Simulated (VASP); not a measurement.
# LiPd7 (P1) in VASP: single point with PBEsol

Aim: the single point of LiPd7 with PBEsol.

Everything below comes from runs of VASP 6.6.1. Logs are shortened: lines on timing, memory, paths and dates and some standing lists are left out, and cuts for length are marked.

## 1. The cell of the first run

The typed cell holds 8 atoms: a = 5.354 Å, b = 5.420 Å, c = 5.219 Å, α = 60.34°, β = 60.99°, γ = 58.43°.

## 2. Single point, PBEsol

Contents of POSCAR:

```
LiPd7
1.0
    0.0047400000      3.6760600000      3.8927200000
    3.7532900000     -0.0125500000      3.9100100000
    3.7204100000      3.6604700000      0.0203300000
Li Pd
1 7
Direct
    0.9875500000      0.0381600000      0.9988000000
    0.5001400000      0.5140800000      0.5090400000
    0.9798100000      0.9780400000      0.5008100000
    0.5326900000      0.9972300000      0.4653000000
    0.0223300000      0.5219500000      0.5151400000
    0.4885100000      0.4805400000      0.0109200000
    0.9900100000      0.5038500000      0.9711800000
    0.5356200000      0.9716400000      0.9705100000
```

Contents of INCAR.step1:

```
  ALGO = Normal
  EDIFF = 1E-7
  ENCUT = 520
  GGA = PS
  ISIF = 2
  ISMEAR = -1
  LASPH = True
  LCHARG = True
  LMAXMIX = 4
  LREAL = False
  LWAVE = False
  NBANDS = 46
  NELM = 80
  PREC = Accurate
  SIGMA = 0.1
```

Contents of KPOINTS.step1:

```
k-points
0
Gamma
  4 4 4
```

Contents of INCAR.step2:

```
  ALGO = Normal
  EDIFF = 1E-7
  ENCUT = 520
  GGA = PS
  ICHARG = 11
  ISIF = 2
  ISMEAR = -5
  LASPH = True
  LCHARG = False
  LMAXMIX = 4
  LORBIT = 11
  LREAL = False
  LWAVE = False
  NBANDS = 46
  NEDOS = 1001
  NELM = 80
  PREC = Accurate
  SIGMA = 0.1
```

Contents of KPOINTS.step2:

```
k-points
0
Gamma
  6 6 6
```

Potentials or basis: VASP PAW PBE potentials, release 64 (Li_sv, Pd).

Run with:

```sh
$ cat potpaw_PBE.64/Li_sv/POTCAR potpaw_PBE.64/Pd/POTCAR > POTCAR
$ cp INCAR.step1 INCAR
$ cp KPOINTS.step1 KPOINTS
$ mpirun -np 1 vasp_std > vasp.out
$ cp INCAR.step2 INCAR
$ cp KPOINTS.step2 KPOINTS
$ mpirun -np 1 vasp_std > vasp.out
```

OUTCAR:

```text
EDIFF = 1E-7
   ENCUT = 520
   GGA = PS
   ICHARG = 11
   ISIF = 2
   ISMEAR = -5
   LASPH = True
   LORBIT = 11
   LREAL = False
   NELM = 80
   PREC = Accurate

 ion  position               nearest neighbor table
   1  0.988  0.038  0.999-   3 2.46   7 2.46   6 2.48   4 2.49   5 2.61   8 2.70   8 2.71   5 2.76
                             6 2.80   3 2.80   4 2.89   7 2.96
   2  0.500  0.514  0.509-   6 2.51   5 2.52   3 2.60   4 2.61   7 2.63   8 2.68   3 2.69   8 2.71
                             6 2.73   7 2.76   4 2.83   5 2.83
   3  0.980  0.978  0.501-   5 2.33   4 2.43   8 2.45   1 2.46   7 2.52   2 2.60   2 2.69   1 2.80
                             7 2.83   8 2.92   4 2.93   5 3.11
   4  0.533  0.997  0.465-   3 2.43   1 2.49   6 2.51   5 2.55   8 2.58   2 2.61   8 2.65   5 2.74
                             2 2.83   6 2.86   1 2.89   3 2.93
   5  0.022  0.522  0.515-   7 2.26   3 2.33   2 2.52   4 2.55   1 2.61   6 2.61   4 2.74   1 2.76
                             6 2.80   2 2.83   7 2.98   3 3.11   8 3.38
   6  0.489  0.481  0.011-   1 2.48   2 2.51   4 2.51   5 2.61   7 2.66   8 2.70   7 2.71   2 2.73
                             8 2.74   1 2.80   5 2.80   4 2.86
   7  0.990  0.504  0.971-   5 2.26   8 2.43   1 2.46   3 2.52   2 2.63   6 2.66   6 2.71   2 2.76
                             3 2.83   8 2.83   1 2.96   5 2.98
   8  0.536  0.972  0.971-   7 2.43   3 2.45   4 2.58   4 2.65   2 2.68   1 2.70   6 2.70   1 2.71
                             2 2.71   6 2.74   7 2.83   3 2.92   5 3.38

  LATTYP: Found a triclinic cell.
 ALAT       =     5.2192819906
 B/A-ratio  =     1.4310603959
 C/A-ratio  =     1.0258365153
 COS(alpha) =     0.0019605287
 COS(beta)  =     0.4849890690
 COS(gamma) =     0.7101834927

  Lattice vectors:

 A1 = (  -3.7204100000,  -3.6604700000,  -0.0203300000)
 A2 = (  -7.4689600000,   0.0281400000,  -0.0376200000)
 A3 = (  -0.0047400000,  -3.6760600000,  -3.8927200000)

Analysis of symmetry for initial positions (statically):
=====================================================================
 Subroutine PRICEL returns:
 Original cell was already a primitive cell.

 Routine SETGRP: Setting up the symmetry group for a
 triclinic supercell.

 Subroutine GETGRP returns: Found  1 space group operations
 (whereof  1 operations were pure point group operations)
 out of a pool of  2 trial point group operations.

The static configuration has the point symmetry C_1 .

Analysis of symmetry for dynamics (positions and initial velocities):
=====================================================================
 Subroutine PRICEL returns:
 Original cell was already a primitive cell.

[... 142 lines left out ...]
  volume/ion in A,a.u.               =      13.35        90.08
  Fermi-wavevector in a.u.,A,eV,Ry     =   1.442135  2.725240 28.296756  2.079753
  Thomas-Fermi vector in A             =   2.560689
   LORBIT       =     11    0 simple, 1 ext, 2 COOP (PROOUT), +10 PAW based schemes
   GGA     = PS    functional components
   LHFCALC =     F    Hartree Fock is set to
   AEXX    =    0.0000 exact exchange contribution
   IVDW    =     0    specifies the selected vdW correction
   LEPSILON=     F    determine dielectric tensor
   LRPA    =     F    only Hartree local field effects (RPA)
 non-spin polarized calculation
 Fermi weights with tetrahedron method with Bloechl corrections
  energy-cutoff  :      520.00
  volume of cell :      106.79
 maximum number of plane-waves:      2912

 number of electron      73.0000003 magnetization

 Free energy of the ion-electron system (eV)
  ---------------------------------------------------
  ext. energy  EPLUGINS =         0.00000000
  ---------------------------------------------------
  free energy    TOTEN  =       -42.20321426 eV

  energy without entropy =      -42.20321426  energy(sigma->0) =      -42.20321426

 E-fermi :  10.1105     XC(G=0): -13.2762

 val. band max:       10.1820868913   @ k =   0.0000   0.0000   0.0000
 cond. band min:      10.0467381228   @ k =   0.5000  -0.3333   0.3333
 fundamental gap:     -0.1353487686
 Fermi energy:        10.1104939391

 k-point     1 :       0.0000    0.0000    0.0000
  band No.  band energies     occupation
      1     -34.1188      2.00000
      2       2.4376      2.00000
      3       3.4722      2.00000
      4       3.6720      2.00000
      5       3.9791      2.00000
      6       4.0818      2.00000
[... 1165 lines left out ...]
     45      17.8286      0.00000
     46      18.6950      0.00000

 [... further k-points ...]

------------------------ aborting loop because EDIFF is reached ----------------------------------------

  FORCE on cell =-STRESS in cart. coord.  units (eV):
  Direction    XX          YY          ZZ          XY          YZ          ZX
  --------------------------------------------------------------------------------------
  -------------------------------------------------------------------------------------
  Total       18.4103467     17.9641446     13.6745710      2.6361992     -0.7621131      0.4855393
  in kB      276.2121634    269.5177509    205.1608753     39.5511453    -11.4340538      7.2845925
  external PRESSURE =     250.2969299 kB  Pullay stress =       0.0000000 kB

 VOLUME and BASIS-vectors are now :
 -----------------------------------------------------------------------------
  energy-cutoff  :      520.00
  volume of cell :      106.79
      direct lattice vectors                 reciprocal lattice vectors
     0.004740000  3.676060000  3.892720000    -0.134027128  0.135504858  0.129090019
     3.753290000 -0.012550000  3.910010000     0.132732258 -0.135616125  0.127906415
     3.720410000  3.660470000  0.020330000     0.135053027  0.136642024 -0.129201286

 POSITION                                       TOTAL-FORCE (eV/Angst)
 -----------------------------------------------------------------------------------
      3.86385      7.28589      4.01377        -1.102428      0.013157     -0.113288
      3.82570      3.69542      3.96731        -1.724679      0.503940      0.762934
      5.53873      5.42277      7.64845         1.657487      0.284166      6.040587
      5.47653      3.64890      5.98225         1.002646     -1.559451     -2.102490
      3.87567      1.96119      2.13823        -6.088318     -3.114224     -3.021124
      1.84655      1.82973      3.78077         0.590209     -0.520473      0.763051
      5.50898      7.18799      5.84363         2.479352      5.588872     -1.107709
      7.26008      5.50930      5.90387         3.185732     -1.195988     -1.221962
 -----------------------------------------------------------------------------------
    total drift:                               -0.012203     -0.005208     -0.003673

  FREE ENERGIE OF THE ION-ELECTRON SYSTEM (eV)
  ---------------------------------------------------
  free  energy   TOTEN  =       -42.2032142579 eV

  energy  without entropy=      -42.2032142579  energy(sigma->0) =      -42.20321426

 total charge

# of ion       s       p       d       tot
------------------------------------------
    1        2.039   0.093   0.000   2.132
    2        0.552   0.608   8.578   9.739
    3        0.579   0.594   8.584   9.758
    4        0.557   0.570   8.560   9.687
    5        0.593   0.620   8.598   9.811
    6        0.541   0.538   8.574   9.654
    7        0.580   0.600   8.585   9.765
    8        0.553   0.564   8.556   9.673
--------------------------------------------------
tot          5.994   4.187  60.036  70.218
```

OUTCAR.step1:

```text
EDIFF = 1E-7
   ENCUT = 520
   GGA = PS
   ISIF = 2
[... 1433 lines left out ...]
      3.87567      1.96119      2.13823        -6.004579     -3.110039     -2.971720
      1.84655      1.82973      3.78077         0.480392     -0.562162      0.629429
      5.50898      7.18799      5.84363         2.476057      5.610231     -1.097426
      7.26008      5.50930      5.90387         3.192586     -1.110781     -1.146390
 -----------------------------------------------------------------------------------
    total drift:                                0.000043      0.000014     -0.000082

  FREE ENERGIE OF THE ION-ELECTRON SYSTEM (eV)
  ---------------------------------------------------
  free  energy   TOTEN  =       -42.1510124627 eV

  energy  without entropy=      -41.8132366930  energy(sigma->0) =      -41.98212458
```

Wall time 7.1 min (1 thread of Intel Xeon Platinum 8488C (Sapphire Rapids), shared host); peak memory 0.51 GiB.

Results:

```
Valence electrons inside the program's atomic spheres : Li 2.13; Pd 9.74, 9.76, 9.69, 9.81, 9.65, 9.77, 9.67
```

Caveat: the k points lie up to 0.36 Å⁻¹ apart; the cutoff is under 1.25 times the usual one of these potentials, so pressure, stress and relaxed cells hold a basis-set (Pulay) error; the PAW data sets were made with another functional, which shifts forces and pressure a little.
